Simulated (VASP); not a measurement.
# CsPbBr3: formation energy of a point defect, part 9 of 10

How easily does a point defect form in CsPbBr3? The host is relaxed first, then a supercell is run with and without the defect. The start is a cell from a database of measured crystal structures.

VASP 6.6.1, plane waves and PAW; the level of theory is named at each step.

So far. Step 6 (Reference B): The run ended after 8 ionic steps, 0.099 eV below its first step, once forces and stress met EDIFFG = -0.02. Step 6 (Reference B): Energy at zero smearing: -89.55452 eV.

## Step 11: The defect cell, charge -2

Level of this step: LDA, spin-polarised, with small moments to start from; plane waves and PAW (Pb, Cs_sv, Br, B) (VASP).

This cell carries charge -2, set by NELECT and balanced by a uniform background.

INCAR reads:

```
SYSTEM = Cs8BPb8Br24
PREC = Normal
ENCUT = 320
EDIFF = 1E-05
NELM = 120
ISMEAR = 0
SIGMA = 0.05
LREAL = Auto
ALGO = Fast
GGA = CA
NELECT = 277
NBANDS = 168
ISPIN = 2
MAGMOM = 0 0 0 0 0 0 0 0 0 0 0.6 0 0 0 0 0 0 0 0 0 0 0 0 0 0 0 0 0 0 0 0 0 0.6 0.6 0 0 0 0 0 0 0.6
LORBIT = 11
LWAVE = True
LCHARG = .FALSE.
NCORE = 4
LASPH = .TRUE.
IBRION = 2
NSW = 50
ISIF = 2
EDIFFG = -0.03
POTIM = 0.4
MAXMIX = 40
ISYM = 0
```

POSCAR reads:

```
Cs8BPb8Br24
1.0
   11.5461367596      0.0000000000      0.0000000000
    0.0000000000     11.5461367596      0.0000000000
    0.0000000000      0.0000000000     11.5461367596
Pb Cs Br B
8 8 24 1
Direct
    0.2500000000      0.2500000000      0.2500000000
    0.2500000000      0.2500000000      0.7500000000
    0.2500000000      0.7500000000      0.2500000000
    0.2500000000      0.7500000000      0.7500000000
    0.7500000000      0.2500000000      0.2500000000
    0.7500000000      0.2500000000      0.7500000000
    0.7500000000      0.7500000000      0.2500000000
    0.7500000000      0.7500000000      0.7500000000
    0.0023474600      0.0002442700      0.9980681900
    0.0000000000      0.0000000000      0.5000000000
    0.9973767400      0.4994565100      0.9995862900
    0.0000000000      0.5000000000      0.5000000000
    0.5000000000      0.0000000000      0.0000000000
    0.5000000000      0.0000000000      0.5000000000
    0.5000000000      0.5000000000      0.0000000000
    0.5000000000      0.5000000000      0.5000000000
    0.2546811400      0.2534170000      0.0009285700
    0.2500000000      0.2500000000      0.5000000000
    0.2500000000      0.7500000000      0.0000000000
    0.2500000000      0.7500000000      0.5000000000
    0.7488660200      0.2469605400      0.0045193500
    0.7500000000      0.2500000000      0.5000000000
    0.7500000000      0.7500000000      0.0000000000
    0.7500000000      0.7500000000      0.5000000000
    0.2500000000      0.0000000000      0.2500000000
    0.2500000000      0.0000000000      0.7500000000
    0.2500000000      0.5000000000      0.2500000000
    0.2500000000      0.5000000000      0.7500000000
    0.7500000000      0.0000000000      0.2500000000
    0.7500000000      0.0000000000      0.7500000000
    0.7500000000      0.5000000000      0.2500000000
    0.7500000000      0.5000000000      0.7500000000
    0.0004183500      0.2484786400      0.2465151500
    0.9963584700      0.2513061100      0.7525715400
    0.0000000000      0.7500000000      0.2500000000
    0.0000000000      0.7500000000      0.7500000000
    0.5000000000      0.2500000000      0.2500000000
    0.5000000000      0.2500000000      0.7500000000
    0.5000000000      0.7500000000      0.2500000000
    0.5000000000      0.7500000000      0.7500000000
    0.0020463700      0.2521931500      0.0001964100
```

KPOINTS reads:

```
Automatic mesh
0
Gamma
1 1 1
0 0 0
```

Potentials, in the order of the species: Pb, Cs_sv, Br and B (LDA family, release 64).

On the command line:

```
$ mpirun -np 4 vasp_gam
```

The program printed:

```text
[... set-up lines as in an earlier step ...]
 entering main loop
       N       E                     dE             d eps       ncg     rms          rms(c)
DAV:   1     0.245364642868E+04    0.24536E+04   -0.91443E+04   672   0.981E+02
DAV:   2     0.259522665899E+03   -0.21941E+04   -0.21165E+04  1096   0.221E+02
DAV:   3    -0.123859684232E+03   -0.38338E+03   -0.37856E+03   800   0.103E+02
DAV:   4    -0.138219002171E+03   -0.14359E+02   -0.14321E+02   760   0.222E+01
DAV:   5    -0.138493023200E+03   -0.27402E+00   -0.27388E+00   808   0.316E+00BRMIX: very serious problems
 the old and the new charge density differ
 old charge density:   275.00000 new  277.00001
    0.410E+01
RMM:   6    -0.135356495654E+03    0.31365E+01   -0.10742E+01   672   0.398E+00    0.279E+01
RMM:   7    -0.133431174769E+03    0.19253E+01   -0.77265E+00   679   0.324E+00    0.161E+01
RMM:   8    -0.133432078039E+03   -0.90327E-03   -0.26076E+00   687   0.193E+00    0.614E+00
RMM:   9    -0.133076428117E+03    0.35565E+00   -0.57679E-01   675   0.102E+00    0.579E+00
[...]
RMM:  23    -0.132928080501E+03   -0.19875E-03   -0.23056E-04   667   0.185E-02    0.304E-01
RMM:  24    -0.132927872262E+03    0.20824E-03   -0.48107E-05   456   0.833E-03    0.102E-01
RMM:  25    -0.132927880599E+03   -0.83374E-05   -0.84834E-06   347   0.421E-03
   1 F= -.13292788E+03 E0= -.13289353E+03  d E =-.132928E+03  mag=     1.8117
[... from here on, the cycles between the ionic steps are left out ...]
   2 F= -.13300140E+03 E0= -.13296674E+03  d E =-.735224E-01  mag=     1.8314
   5 F= -.13323541E+03 E0= -.13320234E+03  d E =-.307526E+00  mag=     2.0654
   9 F= -.13338983E+03 E0= -.13335824E+03  d E =-.308300E-01  mag=     2.1568
  13 F= -.13347813E+03 E0= -.13345451E+03  d E =-.773297E-01  mag=     2.0383
  17 F= -.13360692E+03 E0= -.13358251E+03  d E =-.389769E-01  mag=     2.0939
  21 F= -.13388365E+03 E0= -.13385754E+03  d E =-.271759E+00  mag=     1.7627
  25 F= -.13438554E+03 E0= -.13435882E+03  d E =-.739088E-01  mag=     0.5799
  29 F= -.13482352E+03 E0= -.13480286E+03  d E =-.995793E-01  mag=     0.0003
  33 F= -.13559081E+03 E0= -.13557660E+03  d E =-.348535E+00  mag=    -0.0000
  37 F= -.13633116E+03 E0= -.13631849E+03  d E =-.598778E+00  mag=     0.3588
  41 F= -.13691117E+03 E0= -.13689795E+03  d E =-.557613E+00  mag=    -0.2822
  45 F= -.13762721E+03 E0= -.13761333E+03  d E =-.195199E+00  mag=    -0.1456
  49 F= -.13813998E+03 E0= -.13813068E+03  d E =-.406446E+00  mag=     0.6430
  50 F= -.13837666E+03 E0= -.13836691E+03  d E =-.236689E+00  mag=    -0.6126
 trial-energy change:   -0.236689  1 .order   -0.234943   -0.294506   -0.175380
 step:   8.5476(harm=  9.4727)  dis= 0.20370  next Energy=  -138.487847 (dE=-0.348E+00)
 writing wavefunctions
```

It took 25 min on 4 MPI ranks of AMD EPYC 7R43, shared host; peak memory 0.85 GiB.

OUTCAR, selected parts (step 11):

```text
 spin component 1
 k-point     1 :       0.0000    0.0000    0.0000
  band No.  band energies     occupation
    ...
    135       0.1265      1.00000
    136       0.3263      1.00000
    137       0.9901      1.00000
    138       2.5491      1.00000
    139       2.8678      0.19411
    140       2.9795      0.00003
    141       3.0915      0.00000
    142       3.1310      0.00000
    143       3.2277      0.00000
    144       3.2782      0.00000
    ...

 spin component 2
 k-point     1 :       0.0000    0.0000    0.0000
  band No.  band energies     occupation
    ...
    135       0.1179      1.00000
    136       0.3165      1.00000
    137       0.9894      1.00000
    138       2.5497      1.00000
    139       2.8068      0.80545
    140       2.9554      0.00042
    141       3.0687      0.00000
    142       3.1102      0.00000
    143       3.2148      0.00000
    144       3.2567      0.00000
    ...

  Total       14.6115237     10.8332334      9.4232740     -1.5499852      0.0210446      0.7164378
  in kB       15.2088367     11.2760915      9.8084935     -1.6133480      0.0219049      0.7457255
  external PRESSURE =      12.0978072 kB  Pullay stress =       0.0000000 kB

 POSITION                                       TOTAL-FORCE (eV/Angst)
 -----------------------------------------------------------------------------------
      2.93662      2.71299      2.88853         0.240521      0.042533     -0.097688
      2.83413      2.82460      8.94439        -0.205805     -0.000796      0.015081
      2.87191      8.53555      3.19205        -0.006180      0.005680      0.132031
      2.82912      8.40080      8.92241        -0.044188     -0.082509      0.006059
      8.21064      3.16815      3.20397         0.053297     -0.050367     -0.005906
      8.76562      2.82289      8.71412         0.265386      0.083773     -0.039138
      8.54162      8.74878      3.16479        -0.053511      0.054095      0.058283
      8.57432      8.82608      8.76667         0.025810     -0.105990     -0.015921
      0.06242     10.90938      0.15749         0.194917     -0.100956     -0.091004
     11.47003      0.02849      5.63141         0.096130     -0.162807     -0.036531
     11.37624      5.98513      0.08192         0.005440      0.131184     -0.005235
      0.17404      5.80479      5.84659         0.183464     -0.015654      0.131817
      6.03427     11.28620     11.47872        -0.102601      0.003989      0.049457
      5.68760      0.00708      5.84071        -0.276371      0.012463     -0.045035
[...]
-----------------------------------------------------------------------------------
    total drift:                                0.027440     -0.016024      0.001186

  FREE ENERGIE OF THE ION-ELECTRON SYSTEM (eV)
  ---------------------------------------------------
  free  energy   TOTEN  =      -138.3766643857 eV

  energy  without entropy=     -138.3571519320  energy(sigma->0) =     -138.36690816

 magnetization (x)
# of ion       s       p       d       tot
------------------------------------------
    1       -0.000  -0.016  -0.001  -0.016
    2       -0.000  -0.031  -0.000  -0.031
    3       -0.001  -0.062  -0.000  -0.063
    4       -0.001  -0.099  -0.000  -0.100
    5       -0.000   0.000  -0.000   0.000
    6       -0.000  -0.017  -0.000  -0.018
    7       -0.000  -0.041  -0.000  -0.042
    8       -0.001  -0.069  -0.001  -0.070
    9        0.000  -0.000  -0.000  -0.000
   10        0.000   0.000  -0.000  -0.000
   11        0.000   0.000  -0.001  -0.000
   12        0.000   0.000  -0.000  -0.000
   13        0.000   0.000  -0.000  -0.000
[...]
--------------------------------------------------
tot         -0.029  -0.339  -0.023  -0.391

[... 6 parts as in an earlier step ...]

[... 5 further parts left out ...]
[key lines of the parts left out:]
E-fermi :   2.8373
```

The steps of the relaxation (22 of 50):

```
step  energy less that of the first step (eV)  largest force (eV/Å)
   1                                   0.0000                0.9674
   3                                  -0.2287                0.5393
   6                                  -0.3824                0.3107
   8                                  -0.4311                0.2490
  10                                  -0.4729                0.2044
  13                                  -0.5503                1.3225
  15                                  -0.6401                0.4333
  17                                  -0.6790                0.7948
  20                                  -0.7538                0.9545
  22                                  -1.2713                1.1055
  24                                  -1.3838                2.1491
  27                                  -1.7928                1.0803
  29                                  -1.8956                1.0033
  31                                  -2.3144                0.4795
  34                                  -2.8045                0.9452
  36                                  -3.1016                0.9494
  38                                  -2.2494                3.4146
  41                                  -3.9833                1.1032
  43                                  -4.2071                0.4507
  45                                  -4.6993                0.3780
  48                                  -5.2003                0.6886
  50                                  -5.4488                0.2831
```

The atoms that moved most (Å):

```
atom      dx      dy      dz  length
 B41  -1.531   0.271   1.525   2.178
Br37  -0.071  -0.078  -1.329   1.333
Br21   0.671  -1.052  -0.083   1.250
Br17  -0.362   1.026   0.115   1.094
Br34   0.040   1.029   0.278   1.067
Br22   1.044   0.077   0.147   1.057
Br30  -0.052  -0.013  -1.010   1.012
Br33   0.084  -0.824  -0.412   0.926
```

The run used up its steps with a largest force of 0.28 eV/Å at its last finished step, so it is continued.

[end of part 9 of 10]

[Lines on the potential files, build, host, timing and source positions are cut from VASP's logs without a mark.]

[Logs are printed without paths, hosts, clocks, repeated set-up lines and the standing remarks that a program may print on its own settings, such as how far it seeks lower states.]

[Hosts, paths, dates, database ids (printed as entryN), source tags and the programs' standing remarks are cut or masked in the printed files.]

[In band tables of VASP the shares of atoms and orbitals are scaled to a sum of 1 inside the atoms' spheres.]

[Runs that stopped without an error message from VASP are left out.]
